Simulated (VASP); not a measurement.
# YSb (I4/mmm) in VASP: a series of runs

YSb is run at these levels: r2SCAN; tasks: single point.

All numbers are computed with VASP 6.6.1; they aren't measurements. Logs are shortened: lines on timing, memory, paths and dates and some standing lists are left out, and cuts for length are marked.

## 1. The cell of the first run

The structure is tetragonal, space group I4/mmm (No. 139). The conventional cell has a = 4.158 Å, b = 4.158 Å, c = 6.345 Å, α = 90.00°, β = 90.00°, γ = 90.00°. Within 3.9 Å of Y (site symmetry 4/mmm) lie 6 Sb at 2.94 to 3.17 Å. Sb (site symmetry 4/mmm) has 6 Y at 2.94 to 3.17 Å within 3.9 Å.

## 2. Single point, r2SCAN (strain -0.050 along x and y, +0.025 along z)

Input file POSCAR:

```
YSb
1.0
    0.0000000000      2.9402500000      3.1723750000
    2.9402500000      0.0000000000      3.1723750000
    2.9402500000      2.9402500000      0.0000000000
Y Sb
1 1
Direct
    0.5000000000      0.5000000000      0.5000000000
    0.0000000000      0.0000000000      0.0000000000
```

Input file INCAR.step1:

```
SYSTEM = YSb
PREC = Accurate ; ENCUT = 520
ISMEAR = 0 ; SIGMA = 0.15
LREAL = .FALSE. ; LASPH = .TRUE.
NELM = 80 ; NBANDS = 15
GGA = PE ; ALGO = Normal
EDIFF = 1E-4 ; LWAVE = .TRUE.
LCHARG = .FALSE.
```

Input file INCAR.step2:

```
SYSTEM = YSb
PREC = Accurate ; ENCUT = 520
EDIFF = 1E-6 ; ISMEAR = 0
SIGMA = 0.15 ; LREAL = .FALSE.
LASPH = .TRUE. ; NELM = 80
ALGO = Normal ; ISIF = 2
LWAVE = .FALSE. ; LCHARG = .TRUE.
METAGGA = R2SCAN ; LMIXTAU = .TRUE.
LELF = .TRUE. ; LVHAR = .TRUE.
NBANDS = 15 ; ISTART = 1
```

Input file KPOINTS:

```
Automatic mesh
0
G
  14 14 14
  0 0 0
```

Potentials or basis: VASP PAW PBE potentials, release 64 (Y_sv, Sb).

Started as:

```console
> cat potpaw_PBE.64/Y_sv/POTCAR potpaw_PBE.64/Sb/POTCAR > POTCAR
> cp INCAR.step1 INCAR
> mpirun -np 1 vasp_std > vasp.out
> cp INCAR.step2 INCAR
> mpirun -np 1 vasp_std > vasp.out
```

OUTCAR:

```text
SYSTEM = YSb
   PREC = Accurate
   ENCUT = 520
   EDIFF = 1E-6
   ISMEAR = 0
   LREAL = .FALSE.
   LASPH = .TRUE.
   NELM = 80
   ISIF = 2
   METAGGA = R2SCAN
   ISTART = 1

 ion  position               nearest neighbor table
   1  0.500  0.500  0.500-   2 2.94   2 2.94   2 2.94   2 2.94   2 3.17   2 3.17
   2  0.000  0.000  0.000-   1 2.94   1 2.94   1 2.94   1 2.94   1 3.17   1 3.17

  LATTYP: Found a body centered tetragonal cell.
 ALAT       =     4.1581414268
 C/A-ratio  =     1.5258620015

  Lattice vectors:

 A1 = (  -2.9402500000,   0.0000000000,   3.1723750000)
 A2 = (   2.9402500000,   0.0000000000,   3.1723750000)
 A3 = (   0.0000000000,   2.9402500000,  -3.1723750000)

Analysis of symmetry for initial positions (statically):
=====================================================================
 Subroutine PRICEL returns:
 Original cell was already a primitive cell.

 Routine SETGRP: Setting up the symmetry group for a
 body centered tetragonal supercell.

 Subroutine GETGRP returns: Found 16 space group operations
 (whereof 16 operations were pure point group operations)
 out of a pool of 16 trial point group operations.

The static configuration has the point symmetry D_4h.

Analysis of symmetry for dynamics (positions and initial velocities):
=====================================================================
 Subroutine PRICEL returns:
 Original cell was already a primitive cell.

 Routine SETGRP: Setting up the symmetry group for a
 body centered tetragonal supercell.

 Subroutine GETGRP returns: Found 16 space group operations
 (whereof 16 operations were pure point group operations)
 out of a pool of 16 trial point group operations.

The dynamic configuration has the point symmetry D_4h.

 Subroutine INISYM returns: Found 16 space group operations
 (whereof 16 operations are pure point group operations),
 and found     1 'primitive' translations

----------------------------------------------------------------------------------------

                                     Primitive cell

  volume of cell :      54.8508

  direct lattice vectors                    reciprocal lattice vectors
     0.000000000  2.940250000  3.172375000    -0.170053567  0.170053567  0.157610623
     2.940250000  0.000000000  3.172375000     0.170053567 -0.170053567  0.157610623
     2.940250000  2.940250000  0.000000000     0.170053567  0.170053567 -0.157610623

  length of vectors
     4.325393994  4.325393994  4.158141427     0.287537023  0.287537023  0.287537023

  position of ions in fractional coordinates (direct lattice)
     0.500000000  0.500000000  0.500000000
     0.000000000  0.000000000  0.000000000

  ion indices of the primitive-cell ions
   primitive index   ion index
                 1           1
                 2           2

----------------------------------------------------------------------------------------

 KPOINTS: Automatic mesh

Automatic generation of k-mesh.
 Grid dimensions read from file:
 generate k-points for:   14   14   14

 Generating k-lattice:

  Cartesian coordinates                     Fractional coordinates (reciprocal lattice)
    -0.012146683  0.012146683  0.011257902     0.071428571  0.000000000  0.000000000
     0.012146683 -0.012146683  0.011257902     0.000000000  0.071428571  0.000000000
     0.012146683  0.012146683 -0.011257902    -0.000000000 -0.000000000  0.071428571

  Length of vectors
     0.020538359  0.020538359  0.020538359

  Shift w.r.t. Gamma in fractional coordinates (k-lattice)
     0.000000000  0.000000000  0.000000000

 Subroutine IBZKPT returns following result:
 ===========================================

 Found    244 irreducible k-points:

 Following reciprocal coordinates:
            Coordinates               Weight
  0.000000  0.000000  0.000000      1.000000
  0.071429  0.000000  0.000000      8.000000
  0.142857  0.000000  0.000000      8.000000
  0.214286  0.000000  0.000000      8.000000
  0.285714  0.000000  0.000000      8.000000
  0.357143  0.000000  0.000000      8.000000
[... 16 lines left out ...]
  0.214286  0.142857  0.000000      8.000000
  0.285714  0.142857  0.000000      8.000000
 [... further k-points ...]
   k-points           NKPTS =    244   k-points in BZ     NKDIM =    244   number of bands    NBANDS=     15
   number of dos      NEDOS =    301   number of ions     NIONS =      2
   total plane-waves  NPLWV =  32768
   dimension x,y,z NGX =    32 NGY =   32 NGZ =   32
   dimension x,y,z NGXF=    64 NGYF=   64 NGZF=   64
   ions per type =               1   1
   NGX,Y,Z   is equivalent  to a cutoff of  12.30, 12.30, 12.79 a.u.
   NGXF,Y,Z  is equivalent  to a cutoff of  24.60, 24.60, 25.59 a.u.
 SYSTEM =  YSb
   PREC   = accura    normal or accurate (medium, high low for compatibility)
   ISTART =      1    job   : 0-new  1-cont  2-samecut
   ICHARG =      0    charge: 1-file 2-atom 10-const
   ISPIN  =      1    spin polarized calculation?
   LNONCOLLINEAR =      F non collinear calculations
   LSORBIT =      F    spin-orbit coupling
   LASPH  =      T    aspherical Exc in radial PAW
   ENCUT  =  520.0 eV  38.22 Ry    6.18 a.u.   8.04  8.04  7.73*2*pi/ulx,y,z
   NELM   =     80;   NELMIN=  2; NELMDL=  0     # of ELM steps
   EDIFF  = 0.1E-05   stopping-criterion for ELM
   LREAL  =      F    real-space projection
   EDIFFG = 0.1E-04   stopping-criterion for IOM
   NSW    =      0    number of steps for IOM
   IBRION =     -1    ionic relax: 0-MD 1-quasi-New 2-CG
   NFREE  =      0    steps in history (QN), initial steepest desc. (CG)
   ISIF   =      2    stress and relaxation
   ISYM   =      2    0-nonsym 1-usesym 2-fastsym
   POTIM  = 0.5000    time-step for ionic-motion
   TEBEG  =    0.0;   TEEND  =   0.0 temperature during run
   PSTRESS=    0.0 pullay stress
   NELECT =      16.0000    total number of electrons
   NUPDOWN=      -1.0000    fix difference up-down
   EMIN   =  10.00;   EMAX   =-10.00  energy-range for DOS
   EFERMI =   0.00;   METHOD = LEGACY
   ISMEAR =     0;   SIGMA  =   0.15  broadening in eV -4-tet -1-fermi 0-gaus
   EFERMI_NEDOS =   21; number of points for ismear=-14 and -15
   IALGO  =     38    algorithm
   IMIX   =      4    mixing-type and parameters
     AMIX     =   0.40;   BMIX     =  1.00
     AMIX_MAG =   1.60;   BMIX_MAG =  1.00
  volume/ion in A,a.u.               =      27.43       185.08
  Fermi-wavevector in a.u.,A,eV,Ry     =   1.085727  2.051726 16.038579  1.178802
  Thomas-Fermi vector in A             =   2.221847
   LORBIT       =      0    0 simple, 1 ext, 2 COOP (PROOUT), +10 PAW based schemes
   METAGGA = R2SCAN    functional components
   LHFCALC =     F    Hartree Fock is set to
   AEXX    =    0.0000 exact exchange contribution
   IVDW    =     0    specifies the selected vdW correction
   LEPSILON=     F    determine dielectric tensor
   LRPA    =     F    only Hartree local field effects (RPA)
 non-spin polarized calculation
 Gauss-broadening in eV      SIGMA  =   0.15
  energy-cutoff  :      520.00
  volume of cell :       54.85
 maximum number of plane-waves:      1500
   NGX = 17   NGY = 17   NGZ = 15

 number of electron      16.0000000 magnetization

 Free energy of the ion-electron system (eV)
  ---------------------------------------------------
  ext. energy  EPLUGINS =         0.00000000
  ---------------------------------------------------
  free energy    TOTEN  =       -48.57812978 eV

  energy without entropy =      -48.57530936  energy(sigma->0) =      -48.57671957

 E-fermi :   5.8206     XC(G=0): -10.5057

 val. band max:        5.7518822217   @ k =  -0.0714   0.0000   0.0714
 cond. band min:       5.8215173706   @ k =   0.0714   0.0000   0.0000
 fundamental gap:      0.0696351489
 Fermi energy:         5.8206490249

 k-point     1 :       0.0000    0.0000    0.0000
  band No.  band energies     occupation
      1     -38.3761      2.00000
      2     -17.7259      2.00000
      3     -17.7059      2.00000
      4     -17.7059      2.00000
      5      -4.8552      2.00000
      6       6.3952      0.00000
      7       6.6450      0.00000
      8       6.6450      0.00000
      9       6.6895      0.00000
     10       7.2767      0.00000
     11       7.2767      0.00000
     12       7.3735      0.00000
     13       7.8696      0.00000
     14      11.3969      0.00000
     15      12.9258      0.00000

 k-point     2 :       0.0714    0.0000    0.0000
  band No.  band energies     occupation
      1     -38.3756      2.00000
      2     -17.7287      2.00000
      3     -17.7118      2.00000
      4     -17.7054      2.00000
      5      -4.7904      2.00000
      6       5.8215      0.99347
      7       5.9732      0.15027
      8       6.1715      0.00094
      9       7.0254      0.00000
     10       7.3767      0.00000
     11       7.4914      0.00000
     12       7.9219      0.00000
     13       8.4016      0.00000
     14      11.7313      0.00000
     15      13.1131      0.00000

 k-point     3 :       0.1429    0.0000    0.0000
  band No.  band energies     occupation
      1     -38.3744      2.00000
      2     -17.7440      2.00000
      3     -17.7211      2.00000
      4     -17.7041      2.00000
      5      -4.6009      2.00000
      6       4.8223      2.00000
      7       5.2899      2.00000
      8       5.4799      1.99868
      9       7.2772      0.00000
     10       7.5648      0.00000
     11       7.7213      0.00000
     12       8.8562      0.00000
     13       9.3719      0.00000
     14      12.5139      0.00000
     15      13.5778      0.00000

 k-point     4 :       0.2143    0.0000    0.0000
  band No.  band energies     occupation
      1     -38.3727      2.00000
      2     -17.7739      2.00000
      3     -17.7261      2.00000
      4     -17.7021      2.00000
      5      -4.3029      2.00000
      6       3.7741      2.00000
      7       4.7029      2.00000
      8       4.8644      2.00000
      9       7.6232      0.00000
     10       7.8500      0.00000
     11       7.9013      0.00000
     12       9.8712      0.00000
     13      10.4469      0.00000
     14      12.9560      0.00000
     15      14.1400      0.00000
[... 307 lines left out ...]
 k-point    22 :       0.1429    0.1429    0.0000
  band No.  band energies     occupation
      1     -38.3743      2.00000
      2     -17.7470      2.00000
      3     -17.7128      2.00000
      4     -17.7128      2.00000
      5      -4.6018      2.00000
      6       4.2486      2.00000
      7       5.9127      0.38568
      8       5.9127      0.38567
      9       6.3490      0.00000
     10       7.9848      0.00000
     11       8.3822      0.00000
     12       8.3822      0.00000
     13       9.4564      0.00000
     14      12.5688      0.00000
     15      13.7322      0.00000

 k-point    23 :       0.2143    0.1429    0.0000
  band No.  band energies     occupation
      1     -38.3732      2.00000
      2     -17.7613      2.00000
      3     -17.7183      2.00000
      4     -17.7150      2.00000
      5      -4.4295      2.00000
      6       3.7033      2.00000
      7       5.3085      2.00000
      8       5.5614      1.98550
      9       6.5623      0.00000
     10       8.0793      0.00000
     11       8.6278      0.00000
     12       8.9923      0.00000
     13      10.0846      0.00000
     14      13.2970      0.00000
     15      14.0990      0.00000

 k-point    24 :       0.2857    0.1429    0.0000
  band No.  band energies     occupation
      1     -38.3716      2.00000
      2     -17.7835      2.00000
      3     -17.7264      2.00000
      4     -17.7152      2.00000
      5      -4.1605      2.00000
      6       3.1430      2.00000
      7       4.5719      2.00000
      8       5.0577      2.00000
      9       6.9182      0.00000
     10       8.3650      0.00000
     11       8.7846      0.00000
     12       9.7773      0.00000
     13      10.9702      0.00000
     14      12.9509      0.00000
     15      14.0766      0.00000

 [... further k-points ...]
[... 5 lines left out ...]
  --------------------------------------------------------------------------------------
  -------------------------------------------------------------------------------------
  Total        4.1143122      4.1143122     -0.3328466      0.0000000      0.0000000      0.0000000
  in kB      120.1779505    120.1779505     -9.7223586      0.0000000      0.0000000      0.0000000
  external PRESSURE =      76.8778474 kB  Pullay stress =       0.0000000 kB

 VOLUME and BASIS-vectors are now :
 -----------------------------------------------------------------------------
  energy-cutoff  :      520.00
  volume of cell :       54.85
      direct lattice vectors                 reciprocal lattice vectors
     0.000000000  2.940250000  3.172375000    -0.170053567  0.170053567  0.157610623
     2.940250000  0.000000000  3.172375000     0.170053567 -0.170053567  0.157610623
     2.940250000  2.940250000  0.000000000     0.170053567  0.170053567 -0.157610623

 POSITION                                       TOTAL-FORCE (eV/Angst)
 -----------------------------------------------------------------------------------
      2.94025      2.94025      3.17238        -0.000000      0.000000      0.000000
      0.00000      0.00000      0.00000         0.000000     -0.000000     -0.000000
 -----------------------------------------------------------------------------------
    total drift:                               -0.000000     -0.000000      0.000000

  FREE ENERGIE OF THE ION-ELECTRON SYSTEM (eV)
  ---------------------------------------------------
  free  energy   TOTEN  =       -48.5781297806 eV

  energy  without entropy=      -48.5753093615  energy(sigma->0) =      -48.57671957
```

Run time: 9.1 min. Hardware: 1 thread of Intel Xeon Platinum 8375C at 2.90GHz (Ice Lake), shared host; peak memory 0.39 GiB.

Results:

* Free energy: -48.5781 eV
* Pressure: 7.7 GPa
* Band gap on the k mesh: zero (bands 8 and 9 overlap by 1.33 eV)

Stress tensor (GPa, compression positive):
```
12.02  0.00  0.00
 0.00 12.02  0.00
 0.00  0.00 -0.97
```

Levels at points of the mesh, in eV from the Fermi level:
```csv
k point,band 6,band 7,band 8,band 9,band 10,band 11
"(0.00, 0.00, 0.00)",0.57,0.82,0.82,0.87,1.46,1.46
"(0.50, 0.00, 0.00)",-4.69,-2.21,-2.11,3.29,3.47,3.77
"(0.50, 0.50, 0.00)",-3.54,-0.58,-0.58,-0.51,2.74,3.75
"(0.50, 0.00, 0.50)",-3.13,-1.10,-1.00,-0.48,2.77,3.77
```

Caveat: the cell differs from its parent crystal (strain -0.050 along x and y, +0.025 along z); the stress differs along the axes, from -1 to 12 GPa; the PAW data sets were made with another functional, which shifts forces and pressure a little; spin-orbit coupling is left out, which moves the levels of the heavy elements.

[end of part 1 of 2]

The gap in the log of VASP goes by the Fermi energy; the results here count the filled bands.